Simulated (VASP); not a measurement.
# YSi (Cmcm) in VASP: a series of runs, part 2 of 2

VASP 6.6.1. The steps go on from the part before.

## Step 3: Single point, PBEsol

Input file INCAR:

```
SYSTEM = YSi
PREC = Accurate
ENCUT = 520
EDIFF = 1E-6
ISMEAR = 0
SIGMA = 0.1
LREAL = .FALSE.
LASPH = .TRUE.
NELM = 80
ALGO = Normal
ISIF = 2
LWAVE = .FALSE.
LCHARG = .FALSE.
GGA = PS
NBANDS = 40
```

Input file KPOINTS:

```
Automatic mesh
0
G
  8 4 10
  0 0 0
```

Input file POSCAR:

```
YSi
1.0
    4.2341552673      0.0000000000      0.0000000000
    0.0000000000     10.4532504834      0.0000000000
    0.0000000000      0.0000000000      3.8080719592
Y Si
4 4
Direct
    0.5000000000      0.3596742212      0.7500000000
    0.0000000000      0.1403257788      0.2500000000
    0.0000000000      0.8596742212      0.7500000000
    0.5000000000      0.6403257788      0.2500000000
    0.5000000000      0.0762315080      0.7500000000
    0.0000000000      0.4237684920      0.2500000000
    0.0000000000      0.5762315080      0.7500000000
    0.5000000000      0.9237684920      0.2500000000
```

Potentials or basis: VASP PAW PBE potentials, release 64 (Y_sv, Si).

Started as:

```
> cat potpaw_PBE.64/Y_sv/POTCAR potpaw_PBE.64/Si/POTCAR > POTCAR
> mpirun -np 1 vasp_std > vasp.out
```

OUTCAR:

```text
SYSTEM = YSi
   PREC = Accurate
   ENCUT = 520
   EDIFF = 1E-6
   ISMEAR = 0
   LREAL = .FALSE.
   LASPH = .TRUE.
   NELM = 80
   ISIF = 2
   GGA = PS

 ion  position               nearest neighbor table
   1  0.500  0.360  0.750-   6 2.93   6 2.93   6 2.93   6 2.93   5 2.96   7 3.10   7 3.10   4 3.50
                             4 3.50   2 3.66   2 3.66   2 3.66   2 3.66
   2  0.000  0.140  0.250-   5 2.93   5 2.93   5 2.93   5 2.93   6 2.96   8 3.10   8 3.10   3 3.50
                             3 3.50   1 3.66   1 3.66   1 3.66   1 3.66
   3  0.000  0.860  0.750-   8 2.93   8 2.93   8 2.93   8 2.93   7 2.96   5 3.10   5 3.10   2 3.50
                             2 3.50   4 3.66   4 3.66   4 3.66   4 3.66
   4  0.500  0.640  0.250-   7 2.93   7 2.93   7 2.93   7 2.93   8 2.96   6 3.10   6 3.10   1 3.50
                             1 3.50   3 3.66   3 3.66   3 3.66   3 3.66
   5  0.500  0.076  0.750-   8 2.48   8 2.48   2 2.93   2 2.93   2 2.93   2 2.93   1 2.96   3 3.10
                             3 3.10
   6  0.000  0.424  0.250-   7 2.48   7 2.48   1 2.93   1 2.93   1 2.93   1 2.93   2 2.96   4 3.10
                             4 3.10
   7  0.000  0.576  0.750-   6 2.48   6 2.48   4 2.93   4 2.93   4 2.93   4 2.93   3 2.96   1 3.10
                             1 3.10
   8  0.500  0.924  0.250-   5 2.48   5 2.48   3 2.93   3 2.93   3 2.93   3 2.93   4 2.96   2 3.10
                             2 3.10

  LATTYP: Found a simple orthorhombic cell.
 ALAT       =     3.8080719592
 B/A-ratio  =     1.1118895107
 C/A-ratio  =     2.7450244101

  Lattice vectors:

 A1 = (   0.0000000000,   0.0000000000,   3.8080719592)
 A2 = (   4.2341552673,   0.0000000000,   0.0000000000)
 A3 = (   0.0000000000,  10.4532504834,   0.0000000000)

Analysis of symmetry for initial positions (statically):
=====================================================================
 Subroutine PRICEL returns following result:

  LATTYP: Found a base centered orthorhombic cell.
 ALAT       =     4.2341552673
 B/A-ratio  =     2.4687924328
 C/A-ratio  =     0.8993699378

  Lattice vectors:

 A1 = (  -2.1170776337,   5.2266252417,   0.0000000000)
 A2 = (  -2.1170776337,  -5.2266252417,   0.0000000000)
[... 172 lines left out ...]
   LEPSILON=     F    determine dielectric tensor
   LRPA    =     F    only Hartree local field effects (RPA)
 non-spin polarized calculation
 Gauss-broadening in eV      SIGMA  =   0.10
  energy-cutoff  :      520.00
  volume of cell :      168.55
 maximum number of plane-waves:      4576
 NGX is ok and might be reduce to    32
   NGX = 15   NGY = 39   NGZ = 15

 number of electron      59.9999999 magnetization

 Free energy of the ion-electron system (eV)
  ---------------------------------------------------
  ext. energy  EPLUGINS =         0.00000000
  ---------------------------------------------------
  free energy    TOTEN  =       -57.71482075 eV

  energy without entropy =      -57.70064513  energy(sigma->0) =      -57.70773294

 E-fermi :   5.5971     XC(G=0): -10.5590

 val. band max:        5.5776938252   @ k =   0.1250   0.0000   0.3000
 cond. band min:       5.6371616034   @ k =   0.3750   0.0000   0.3000
 fundamental gap:      0.0594677781
 Fermi energy:         5.5971009491

 k-point     1 :       0.0000    0.0000    0.0000
  band No.  band energies     occupation
      1     -36.4079      2.00000
      2     -36.3754      2.00000
      3     -36.3714      2.00000
      4     -36.3388      2.00000
      5     -16.7196      2.00000
      6     -16.5715      2.00000
[... 1021 lines left out ...]
     39       8.3534      0.00000
     40       8.5971      0.00000

 [... further k-points ...]

------------------------ aborting loop because EDIFF is reached ----------------------------------------

  FORCE on cell =-STRESS in cart. coord.  units (eV):
  Direction    XX          YY          ZZ          XY          YZ          ZX
  --------------------------------------------------------------------------------------
  -------------------------------------------------------------------------------------
  Total        0.0248793      0.0738995     -0.2115862      0.0000000      0.0000000      0.0000000
  in kB        0.2364974      0.7024715     -2.0112902      0.0000000      0.0000000      0.0000000
  external PRESSURE =      -0.3574404 kB  Pullay stress =       0.0000000 kB

 VOLUME and BASIS-vectors are now :
 -----------------------------------------------------------------------------
  energy-cutoff  :      520.00
  volume of cell :      168.55
      direct lattice vectors                 reciprocal lattice vectors
     4.234155267  0.000000000  0.000000000     0.236174617  0.000000000  0.000000000
     0.000000000 10.453250483  0.000000000     0.000000000  0.095664024  0.000000000
     0.000000000  0.000000000  3.808071959     0.000000000  0.000000000  0.262600080

 POSITION                                       TOTAL-FORCE (eV/Angst)
 -----------------------------------------------------------------------------------
      2.11708      3.75976      2.85605        -0.000000     -0.019360     -0.000000
      0.00000      1.46686      0.95202         0.000000      0.019360      0.000000
      0.00000      8.98639      2.85605        -0.000000     -0.019360     -0.000000
      2.11708      6.69349      0.95202         0.000000      0.019360      0.000000
      2.11708      0.79687      2.85605        -0.000000      0.008482      0.000000
      0.00000      4.42976      0.95202         0.000000     -0.008482     -0.000000
      0.00000      6.02349      2.85605         0.000000      0.008482      0.000000
      2.11708      9.65638      0.95202         0.000000     -0.008482     -0.000000
 -----------------------------------------------------------------------------------
    total drift:                                0.000000      0.000000     -0.000000

  FREE ENERGIE OF THE ION-ELECTRON SYSTEM (eV)
  ---------------------------------------------------
  free  energy   TOTEN  =       -57.7148207512 eV

  energy  without entropy=      -57.7006451299  energy(sigma->0) =      -57.70773294
```

Wall time 6.1 min (1 thread of Intel Xeon Platinum 8559C (Emerald Rapids), shared host); peak memory 0.59 GiB.

Results:

```yaml
Free_energy: -57.7148 eV
Pressure: 0.0 GPa
Largest_force: 0.019 eV/Å
Band_gap_on_the_k_mesh: zero (bands 30 and 31 overlap by 1.28 eV)
```

Forces in eV/Å, atoms in the order of the input:
```
Y    0.000 -0.019  0.000
Y    0.000  0.019  0.000
Y    0.000 -0.019  0.000
Y    0.000  0.019  0.000
Si   0.000  0.008  0.000
Si   0.000 -0.008  0.000
Si   0.000  0.008  0.000
Si   0.000 -0.008  0.000
```

Stress tensor (GPa, compression positive):
```
 0.02  0.00  0.00
 0.00  0.07  0.00
 0.00  0.00 -0.20
```

Levels at points of the mesh, in eV from the Fermi level:
```csv
k point,band 26,band 27,band 28,band 29,band 30,band 31,band 32,band 33,band 34,band 35
"(0.00, 0.00, 0.00)",-1.60,-1.30,-1.10,-0.69,0.25,0.83,1.48,1.80,1.80,2.12
"(0.50, 0.00, 0.00)",-2.33,-1.69,-1.69,0.57,0.57,1.11,1.11,1.23,1.23,1.84
"(0.00, 0.50, 0.00)",-1.72,-1.17,-1.17,-0.20,-0.20,1.07,1.07,2.01,2.01,2.03
"(0.50, 0.50, 0.00)",-2.32,-1.71,-1.71,0.41,0.41,0.88,0.88,1.38,1.38,2.33
"(0.00, 0.00, 0.50)",-2.10,-1.63,-1.63,-0.96,-0.96,-0.04,-0.04,1.61,1.61,2.13
"(0.50, 0.00, 0.50)",-2.11,-2.11,-2.11,-0.26,-0.26,-0.26,-0.26,3.00,3.00,3.00
"(0.00, 0.50, 0.50)",-1.89,-1.89,-1.89,-0.59,-0.59,-0.59,-0.59,2.44,2.44,2.44
"(0.50, 0.50, 0.50)",-2.18,-2.18,-2.18,-0.38,-0.38,-0.38,-0.38,3.21,3.21,3.21
```

Caveat: the PAW data sets were made with another functional, which shifts forces and pressure a little.

## Step 4: Single point, PBEsol (biaxial strain in the a-b plane: +1.0 %, then relaxed in part)

Input file INCAR:

```
PREC = Accurate ; ENCUT = 520
EDIFF = 1E-6 ; ISMEAR = 0
SIGMA = 0.1 ; LREAL = F
LASPH = T ; NELM = 60
ALGO = Normal ; ISIF = 2
LWAVE = F ; LCHARG = T
GGA = PS ; LELF = T
LVHAR = T ; NBANDS = 40
```

Input file KPOINTS:

```
Automatic mesh
0
Gamma
  8 4 10
```

Input file POSCAR:

```
YSi
1.0
    4.2764968200      0.0000000000      0.0000000000
    0.0000000000     10.5577829882      0.0000000000
    0.0000000000      0.0000000000      3.7858045935
Y Si
4 4
Direct
    0.5000000000      0.3595997847      0.7500000000
    0.0000000000      0.1404002153      0.2500000000
    0.0000000000      0.8595997847      0.7500000000
    0.5000000000      0.6404002153      0.2500000000
    0.5000000000      0.0761961361      0.7500000000
    0.0000000000      0.4238038639      0.2500000000
    0.0000000000      0.5761961361      0.7500000000
    0.5000000000      0.9238038639      0.2500000000
```

Potentials or basis: VASP PAW PBE potentials, release 64 (Y_sv, Si).

Started as:

```
> cat potpaw_PBE.64/Y_sv/POTCAR potpaw_PBE.64/Si/POTCAR > POTCAR
> mpirun -np 1 vasp_std > vasp.out
```

OUTCAR:

```text
PREC = Accurate
   ENCUT = 520
   EDIFF = 1E-6
   ISMEAR = 0
   LREAL = F
   LASPH = T
   NELM = 60
   ISIF = 2
   GGA = PS

 ion  position               nearest neighbor table
   1  0.500  0.360  0.750-   6 2.94   6 2.94   6 2.94   6 2.94   5 2.99   7 3.13   7 3.13   4 3.52
                             4 3.52   2 3.68   2 3.68   2 3.68   2 3.68
   2  0.000  0.140  0.250-   5 2.94   5 2.94   5 2.94   5 2.94   6 2.99   8 3.13   8 3.13   3 3.52
                             3 3.52   1 3.68   1 3.68   1 3.68   1 3.68
   3  0.000  0.860  0.750-   8 2.94   8 2.94   8 2.94   8 2.94   7 2.99   5 3.13   5 3.13   2 3.52
                             2 3.52   4 3.68   4 3.68   4 3.68   4 3.68
[... 1276 lines left out ...]
  external PRESSURE =     -13.1388418 kB  Pullay stress =       0.0000000 kB

 VOLUME and BASIS-vectors are now :
 -----------------------------------------------------------------------------
  energy-cutoff  :      520.00
  volume of cell :      170.93
      direct lattice vectors                 reciprocal lattice vectors
     4.276496820  0.000000000  0.000000000     0.233836255  0.000000000  0.000000000
     0.000000000 10.557782988  0.000000000     0.000000000  0.094716855  0.000000000
     0.000000000  0.000000000  3.785804593     0.000000000  0.000000000  0.264144642

 POSITION                                       TOTAL-FORCE (eV/Angst)
 -----------------------------------------------------------------------------------
      2.13825      3.79658      2.83935        -0.000000     -0.000003      0.000000
      0.00000      1.48232      0.94645        -0.000000      0.000003      0.000000
      0.00000      9.07547      2.83935        -0.000000     -0.000003     -0.000000
      2.13825      6.76121      0.94645        -0.000000      0.000003     -0.000000
      2.13825      0.80446      2.83935         0.000000     -0.000892      0.000000
      0.00000      4.47443      0.94645        -0.000000      0.000892      0.000000
      0.00000      6.08335      2.83935         0.000000     -0.000892     -0.000000
      2.13825      9.75332      0.94645         0.000000      0.000892     -0.000000
 -----------------------------------------------------------------------------------
    total drift:                                0.000000      0.000000      0.000000

  FREE ENERGIE OF THE ION-ELECTRON SYSTEM (eV)
  ---------------------------------------------------
  free  energy   TOTEN  =       -57.6951000335 eV

  energy  without entropy=      -57.6812853110  energy(sigma->0) =      -57.68819267
```

It took 6.4 min on 1 thread of Intel Xeon Platinum 8559C (Emerald Rapids), shared host; peak memory 0.59 GiB.

Results:

| Item | Value |
| --- | --- |
| Free energy | -57.6951 eV |
| Pressure | -1.3 GPa |
| Band gap on the k mesh | zero (bands 30 and 31 overlap by 1.38 eV) |

Caveat: the cell differs from its parent crystal (biaxial strain in the a-b plane: +1.0 %, then relaxed in part); the PAW data sets were made with another functional, which shifts forces and pressure a little.

## Step 5: Single point, PBEsol

This run uses another cell than the first one, of 21.07 Å³/atom.

Input file INCAR:

```
  PREC = Accurate
  ENCUT = 520
  EDIFF = 1E-6
  ISMEAR = 0
  SIGMA = 0.1
  LREAL = F
  LASPH = T
  NELM = 80
  ALGO = Normal
  ISIF = 2
  LWAVE = F
  LCHARG = T
  GGA = PS
  LELF = T
  LVHAR = T
  NBANDS = 23
```

Input file KPOINTS:

```
regular mesh
0
Gamma
  10 10 12
```

Input file POSCAR:

```
YSi
1.0
    2.1170776308     -5.2266252461      0.0000000000
    2.1170776308      5.2266252461      0.0000000000
    0.0000000000      0.0000000000      3.8080719604
Y Si
2 2
Direct
    0.1403257776      0.8596742224      0.2500000000
    0.8596742224      0.1403257776      0.7500000000
    0.4237684923      0.5762315077      0.2500000000
    0.5762315077      0.4237684923      0.7500000000
```

Started as:

```
> cat potpaw_PBE.64/Y_sv/POTCAR potpaw_PBE.64/Si/POTCAR > POTCAR
> mpirun -np 1 vasp_std > vasp.out
```

Run time: 4.5 min. Hardware: 1 thread of AMD EPYC 9R45 (Zen 5), shared host; peak memory 0.48 GiB.

Results (log left out):

| Quantity | Value |
| --- | --- |
| Free energy | -28.8501 eV |
| Pressure | 0.0 GPa |
| Band gap on the k mesh | zero (bands 15 and 16 overlap by 1.66 eV) |

Levels at points of the mesh, in eV from the Fermi level:
```
           k point  band 12  band 13  band 14  band 15  band 16  band 17  band 18  band 19
(0.00, 0.00, 0.00)    -2.29    -1.60    -1.30     0.25     0.83     1.80     2.63     2.66
(0.50, 0.00, 0.00)    -2.84    -2.32    -1.71     0.41     0.88     1.38     2.33     2.58
(0.50, 0.50, 0.00)    -1.98    -1.82    -1.10    -0.69     1.48     1.80     2.12     2.34
(0.00, 0.00, 0.50)    -2.96    -2.10    -2.10    -0.96    -0.96     3.11     3.11     3.68
(0.50, 0.00, 0.50)    -3.11    -2.18    -2.18    -0.38    -0.38     3.20     3.20     3.71
(0.50, 0.50, 0.50)    -3.85    -1.63    -1.63    -0.05    -0.05     1.61     1.61     2.13
```

Caveat: the PAW data sets were made with another functional, which shifts forces and pressure a little.

## Step 6: Overview

| task | cell | k mesh | cutoff (eV) | gap on the mesh (eV) | pressure (GPa) |
| --- | --- | --- | --- | --- | --- |
| relaxation of cell and atoms | relaxed from a = 5.702, b = 5.702, c = 3.834 Å, angles 90.0, 90.0, 135.8°, 4 atoms, atomic positions A | 10 × 10 × 12 | 600 | none | 0.0 |
| single point | a = 4.234, b = 10.453, c = 3.808 Å, 8 atoms, atomic positions B | 8 × 4 × 10 | 520 | none | 0.0 |
| single point | a = 4.276, b = 10.558, c = 3.786 Å, 8 atoms, atomic positions C | 8 × 4 × 10 | 520 | none | -1.3 |
| single point | a = 5.639, b = 5.639, c = 3.808 Å, angles 90.0, 90.0, 135.9°, 4 atoms, atomic positions D | 10 × 10 × 12 | 520 | none | 0.0 |

Alike in all rows: level PBEsol; potentials or basis VASP PAW PBE potentials, release 64 (Y_sv, Si); no spin polarisation; smearing gaussian 0.1 eV.

Caveats: the PAW data sets were made with another functional, which shifts forces and pressure a little.

Absolute energies hang on the potentials; compare differences alone.

The gap in the log of VASP goes by the Fermi energy; the results here count the filled bands.